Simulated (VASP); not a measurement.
# EuAl2Si2 (C2/m) in VASP: single point with PBEsol+D3(BJ)

Aim: the single point of EuAl2Si2 with PBEsol+D3(BJ).

Everything below comes from runs of VASP 6.6.1. Logs are shortened: lines on timing, memory, paths and dates and some standing lists are left out, and cuts for length are marked.

### 1 The cell of the first run

The structure is monoclinic, space group C2/m (No. 12). The conventional cell has a = 7.130 Å, b = 4.124 Å, c = 6.738 Å, α = 90.00°, β = 90.00°, γ = 90.00°. Eu (site symmetry 2/m) has 6 Si at 2.95 Å and 6 Al at 3.41 Å within 3.9 Å. Within 3.5 Å of Al (site symmetry m) lie 4 Si at 2.48 to 2.55 Å and 3 Al at 3.01 to 3.02 Å and 3 Eu at 3.41 Å. Si (site symmetry m) has 4 Al at 2.48 to 2.55 Å and 3 Eu at 2.95 Å within 3.3 Å.

### 2 Single point, PBEsol+D3(BJ), collinear spin, antiferromagnetic start

Input file INCAR:

```
SYSTEM = EuAl2Si2
PREC = Accurate
ENCUT = 520
EDIFF = 1E-6
ISMEAR = 0
SIGMA = 0.1
LREAL = .FALSE.
LASPH = .TRUE.
NELM = 150
ALGO = Normal
ISIF = 2
LWAVE = .FALSE.
LCHARG = .TRUE.
ISPIN = 2
MAGMOM = 7 -7 0 0 0 0 0 0 0 0
LORBIT = 11
LMAXMIX = 6
GGA = PS
IVDW = 12
LVHAR = .TRUE.
NBANDS = 46
KPAR = 4
```

Input file KPOINTS:

```
Automatic mesh
0
G
  8 8 4
  0 0 0
```

Input file POSCAR:

```
EuAl2Si2
1.0
    2.0619212251      3.5713523231      0.0000000000
   -4.1128202421      7.1363409714      0.0001541994
   -0.0001338595      0.0000772838      6.7376693965
Eu Al Si
2 4 4
Direct
    0.0000000000      0.0000000000      0.0000000000
    0.0000000000      0.5000000000      0.0000000000
    0.3324919112      0.1675080888      0.6371173262
    0.6675080888      0.8324919112      0.3628826738
    0.3324919112      0.6675080888      0.6371173262
    0.6675080888      0.3324919112      0.3628826738
    0.3338971505      0.1661028495      0.2583639488
    0.6661028495      0.8338971505      0.7416360512
    0.3338971505      0.6661028495      0.2583639488
    0.6661028495      0.3338971505      0.7416360512
```

Potentials or basis: VASP PAW PBE potentials, release 64 (Eu, Al, Si).

On the command line:

```sh
cat potpaw_PBE.64/Eu/POTCAR potpaw_PBE.64/Al/POTCAR potpaw_PBE.64/Si/POTCAR > POTCAR
mpirun -np 4 vasp_std > vasp.out
```

OUTCAR:

```text
SYSTEM = EuAl2Si2
   PREC = Accurate
   ENCUT = 520
   EDIFF = 1E-6
   ISMEAR = 0
   LREAL = .FALSE.
   LASPH = .TRUE.
   NELM = 150
   ISIF = 2
   ISPIN = 2
   LORBIT = 11
   GGA = PS
   IVDW = 12
 IVDW          = 12

 ion  position               nearest neighbor table
   1  0.000  0.000  0.000-   8 2.95   7 2.95   8 2.95   7 2.95  10 2.95   9 2.95   6 3.41   5 3.41
                             3 3.41   4 3.41   3 3.41   4 3.41
   2  0.000  0.500  0.000-  10 2.95   9 2.95  10 2.95   9 2.95   8 2.95   7 2.95   4 3.41   3 3.41
                             5 3.41   6 3.41   5 3.41   6 3.41
   3  0.332  0.168  0.637-   8 2.48  10 2.48  10 2.48   7 2.55   6 3.01   6 3.01   4 3.02   2 3.41
                             1 3.41   1 3.41
   4  0.668  0.832  0.363-   7 2.48   9 2.48   9 2.48   8 2.55   5 3.01   5 3.01   3 3.02   2 3.41
                             1 3.41   1 3.41
   5  0.332  0.668  0.637-  10 2.48   8 2.48   8 2.48   9 2.55   4 3.01   4 3.01   6 3.02   1 3.41
                             2 3.41   2 3.41
   6  0.668  0.332  0.363-   9 2.48   7 2.48   7 2.48  10 2.55   3 3.01   3 3.01   5 3.02   1 3.41
                             2 3.41   2 3.41
   7  0.334  0.166  0.258-   4 2.48   6 2.48   6 2.48   3 2.55   1 2.95   1 2.95   2 2.95
   8  0.666  0.834  0.742-   3 2.48   5 2.48   5 2.48   4 2.55   1 2.95   1 2.95   2 2.95
   9  0.334  0.666  0.258-   6 2.48   4 2.48   4 2.48   5 2.55   2 2.95   2 2.95   1 2.95
  10  0.666  0.334  0.742-   5 2.48   3 2.48   3 2.48   6 2.55   2 2.95   2 2.95   1 2.95

  LATTYP: Found a simple monoclinic cell.
 ALAT       =     6.7376693983
 B/A-ratio  =     0.6120577022
 C/A-ratio  =     1.0582260537
 COS(beta)  =    -0.0000445677

  Lattice vectors:

 A1 = (  -0.0001338595,   0.0000772838,   6.7376693965)
 A2 = (  -2.0619212251,  -3.5713523231,   0.0000000000)
 A3 = (   6.1747414672,  -3.5649886483,  -0.0001541994)

Analysis of symmetry for initial positions (statically):
=====================================================================
 Subroutine PRICEL returns following result:

  LATTYP: Found a base centered monoclinic cell.
 ALAT       =     7.1299772982
 B/A-ratio  =     0.5783808668
 C/A-ratio  =     0.9449776790
 COS(beta)  =    -0.0000445677
[... 12 lines left out ...]
 Subroutine GETGRP returns: Found  4 space group operations
 (whereof  4 operations were pure point group operations)
 out of a pool of  4 trial point group operations.

The static configuration has the point symmetry C_2h.

Analysis of symmetry for dynamics (positions and initial velocities):
=====================================================================
 Subroutine PRICEL returns following result:

  LATTYP: Found a base centered monoclinic cell.
 ALAT       =     7.1299772982
 B/A-ratio  =     0.5783808668
 C/A-ratio  =     0.9449776790
 COS(beta)  =    -0.0000445677
[... 12 lines left out ...]
 Subroutine GETGRP returns: Found  4 space group operations
 (whereof  4 operations were pure point group operations)
 out of a pool of  4 trial point group operations.

The dynamic configuration has the point symmetry C_2h.

Analysis of structural, dynamic, and magnetic symmetry:
=====================================================================
 Subroutine PRICEL returns following result:

  LATTYP: Found a base centered monoclinic cell.
 ALAT       =     7.1299772982
 B/A-ratio  =     0.5783808668
 C/A-ratio  =     0.9449776790
 COS(beta)  =    -0.0000445677
[... 12 lines left out ...]
 Subroutine GETGRP returns: Found  4 space group operations
 (whereof  4 operations were pure point group operations)
 out of a pool of  4 trial point group operations.

The overall configuration has the point symmetry C_2h.

 Subroutine INISYM returns: Found  4 space group operations
 (whereof  4 operations are pure point group operations),
 and found     2 'primitive' translations

----------------------------------------------------------------------------------------
[... 91 lines left out ...]
   ISTART =      0    job   : 0-new  1-cont  2-samecut
   ICHARG =      2    charge: 1-file 2-atom 10-const
   ISPIN  =      2    spin polarized calculation?
   LNONCOLLINEAR =      F non collinear calculations
   LSORBIT =      F    spin-orbit coupling
   LASPH  =      T    aspherical Exc in radial PAW
   ENCUT  =  520.0 eV  38.22 Ry    6.18 a.u.   7.67 15.31 12.53*2*pi/ulx,y,z
   NELM   =    150;   NELMIN=  2; NELMDL= -5     # of ELM steps
   EDIFF  = 0.1E-05   stopping-criterion for ELM
   LREAL  =      F    real-space projection
   EDIFFG = 0.1E-04   stopping-criterion for IOM
   NSW    =      0    number of steps for IOM
   IBRION =     -1    ionic relax: 0-MD 1-quasi-New 2-CG
   NFREE  =      0    steps in history (QN), initial steepest desc. (CG)
   ISIF   =      2    stress and relaxation
   ISYM   =      2    0-nonsym 1-usesym 2-fastsym
   POTIM  = 0.5000    time-step for ionic-motion
   TEBEG  =    0.0;   TEEND  =   0.0 temperature during run
   PSTRESS=    0.0 pullay stress
   NELECT =      62.0000    total number of electrons
   NUPDOWN=      -1.0000    fix difference up-down
   EMIN   =  10.00;   EMAX   =-10.00  energy-range for DOS
   EFERMI =   0.00;   METHOD = LEGACY
   ISMEAR =     0;   SIGMA  =   0.10  broadening in eV -4-tet -1-fermi 0-gaus
   EFERMI_NEDOS =   21; number of points for ismear=-14 and -15
   IALGO  =     38    algorithm
   IMIX   =      4    mixing-type and parameters
     AMIX     =   0.40;   BMIX     =  1.00
     AMIX_MAG =   1.60;   BMIX_MAG =  1.00
  volume/ion in A,a.u.               =      19.81       133.69
  Fermi-wavevector in a.u.,A,eV,Ry     =   1.111490  2.100411 16.808763  1.235409
  Thomas-Fermi vector in A             =   2.248053
   LORBIT       =     11    0 simple, 1 ext, 2 COOP (PROOUT), +10 PAW based schemes
   GGA     = PS    functional components
   LHFCALC =     F    Hartree Fock is set to
   AEXX    =    0.0000 exact exchange contribution
   IVDW    =    12    specifies the selected vdW correction
   LEPSILON=     F    determine dielectric tensor
   LRPA    =     F    only Hartree local field effects (RPA)
 spin polarized calculation
 Gauss-broadening in eV      SIGMA  =   0.10
  energy-cutoff  :      520.00
  volume of cell :      198.11
 maximum number of plane-waves:      5388
   NGX = 15   NGY = 31   NGZ = 25

 number of electron      62.0000000 magnetization       0.0000000

 number of electron      62.0000000 magnetization      -0.0000000

 Free energy of the ion-electron system (eV)
  ---------------------------------------------------
  ext. energy  EPLUGINS =         0.00000000
  ---------------------------------------------------
  free energy    TOTEN  =       -66.54136190 eV

  energy without entropy =      -66.51323824  energy(sigma->0) =      -66.52730007

 E-fermi :   5.9265     XC(G=0): -10.2143

 val. band max:        5.9209562450   @ k =   0.5000   0.1250   0.2500
 cond. band min:       5.9409410644   @ k =   0.2500   0.2500  -0.0000
 fundamental gap:      0.0199848194
 Fermi energy:         5.9265330282

 spin component 1

 k-point     1 :       0.0000    0.0000    0.0000
  band No.  band energies     occupation
      1     -35.0586      1.00000
      2     -32.0811      1.00000
      3     -13.9252      1.00000
      4     -13.8691      1.00000
      5     -13.7588      1.00000
      6     -11.8102      1.00000
[... 1093 lines left out ...]
     42       9.4912      0.00000
     43       9.8493      0.00000

 [... further k-points ...]

 spin component 2

 k-point     1 :       0.0000    0.0000    0.0000
  band No.  band energies     occupation
      1     -35.0586      1.00000
      2     -32.0811      1.00000
      3     -13.9252      1.00000
      4     -13.8691      1.00000
      5     -13.7588      1.00000
      6     -11.8102      1.00000
[... 1093 lines left out ...]
     42       9.4912      0.00000
     43       9.8493      0.00000

 [... further k-points ...]

 [bands above 43 left out]

------------------------ aborting loop because EDIFF is reached ----------------------------------------

 Edisp (eV)   -3.43640

 E8    (eV) :    -2.3696

  FORCE on cell =-STRESS in cart. coord.  units (eV):
  Direction    XX          YY          ZZ          XY          YZ          ZX
  --------------------------------------------------------------------------------------
  -------------------------------------------------------------------------------------
  Total      -0.01101    -0.02118    -0.11399    -0.00881    -0.00040     0.00069
  in kB      -0.08903    -0.17129    -0.92190    -0.07124    -0.00323     0.00560
  external pressure =       -0.39 kB  Pullay stress =        0.00 kB

 VOLUME and BASIS-vectors are now :
 -----------------------------------------------------------------------------
  energy-cutoff  :      520.00
  volume of cell :      198.11
      direct lattice vectors                 reciprocal lattice vectors
     2.061921225  3.571352323  0.000000000     0.242708720  0.139878033  0.000003218
    -4.112820242  7.136340971  0.000154199    -0.121462575  0.070126451 -0.000003218
    -0.000133859  0.000077284  6.737669397     0.000002780 -0.000001605  0.148419274

 POSITION                                       TOTAL-FORCE (eV/Angst)
 -----------------------------------------------------------------------------------
      0.00000      0.00000      0.00000        -0.000000      0.000000     -0.000000
     -2.05641      3.56817      0.00008        -0.000000      0.000000     -0.000000
     -0.00344      2.38289      4.29271         0.000195     -0.000113     -0.000938
     -2.04759      8.32488      2.44511        -0.000195      0.000113      0.000938
     -2.05985      5.95106      4.29279         0.000195     -0.000113     -0.000938
      0.00882      4.75671      2.44503        -0.000195      0.000113      0.000938
      0.00528      2.37785      1.74080         0.000757     -0.000437     -0.007175
     -2.05632      8.32992      4.99703        -0.000757      0.000437      0.007175
     -2.05113      5.94602      1.74087         0.000757     -0.000437     -0.007175
      0.00009      4.76175      4.99695        -0.000757      0.000437      0.007175
 -----------------------------------------------------------------------------------
    total drift:                                0.000000      0.000000      0.000000

  FREE ENERGIE OF THE ION-ELECTRON SYSTEM (eV)
  ---------------------------------------------------
  free  energy   TOTEN  =       -69.9777612686 eV

  energy  without entropy=      -69.9496376078  energy(sigma->0) =      -69.96369944

 total charge

# of ion       s       p       d       f       tot
--------------------------------------------------
    1        2.039   5.710   0.506   6.506  14.761
    2        2.039   5.710   0.506   6.506  14.761
    3        0.401   0.380   0.000   0.000   0.781
    4        0.401   0.380   0.000   0.000   0.781
    5        0.401   0.380   0.000   0.000   0.781
    6        0.401   0.380   0.000   0.000   0.781
    7        0.775   0.972   0.000   0.000   1.746
    8        0.775   0.972   0.000   0.000   1.746
    9        0.775   0.972   0.000   0.000   1.746
   10        0.775   0.972   0.000   0.000   1.746
--------------------------------------------------
tot          8.782  16.824   1.012  13.013  39.631

 magnetization (x)

# of ion       s       p       d       f       tot
--------------------------------------------------
    1       -0.007  -0.092   0.094   6.463   6.458
    2        0.007   0.092  -0.094  -6.463  -6.458
    3       -0.000   0.002   0.000   0.000   0.001
    4       -0.000   0.002   0.000   0.000   0.001
    5        0.000  -0.002   0.000   0.000  -0.001
    6        0.000  -0.002   0.000   0.000  -0.001
    7       -0.002  -0.003   0.000   0.000  -0.005
    8       -0.002  -0.003   0.000   0.000  -0.005
    9        0.002   0.003   0.000   0.000   0.005
   10        0.002   0.003   0.000   0.000   0.005
--------------------------------------------------
tot          0.000   0.000  -0.000  -0.000  -0.000
```

Run time: 8.9 min. Hardware: 4 MPI ranks of Intel Xeon 6975P-C (Granite Rapids), shared host; peak memory 1.3 GiB.

Results:

```
Free energy                                           : -69.9778 eV
Pressure                                              : 0.0 GPa
Largest force                                         : 0.007 eV/Å
Band gap on the k mesh                                : zero (filled and empty bands overlap)
Net moment                                            : 0.00 μB per cell
Site moments                                          : Eu +6.46, -6.46; Al +0.00, -0.00 (each value once); Si -0.01, +0.01 (each value once) μB
Valence electrons inside the program's atomic spheres : Eu 14.76; Al 0.78; Si 1.75
Dispersion energy per atom                            : -0.344 eV
```

Forces on the atoms (eV/Å):
```
Eu   0.000  0.000  0.000
Eu   0.000  0.000  0.000
Al   0.000  0.000 -0.001
Al   0.000  0.000  0.001
Al   0.000  0.000 -0.001
Al   0.000  0.000  0.001
Si   0.001  0.000 -0.007
Si  -0.001  0.000  0.007
Si   0.001  0.000 -0.007
Si  -0.001  0.000  0.007
```

Stress tensor (GPa, compression positive):
```
-0.01 -0.01  0.00
-0.01 -0.02  0.00
 0.00  0.00 -0.09
```

Caveat: the antiferromagnetic order is the one typed at the start, and another may lie lower; the PAW data sets were made with another functional, which shifts forces and pressure a little; spin-orbit coupling is left out, which moves the levels of the heavy elements; semilocal functionals describe open f shells poorly, which spoils levels, moments and volumes. The state reached can hang on the start; a lower one may exist.
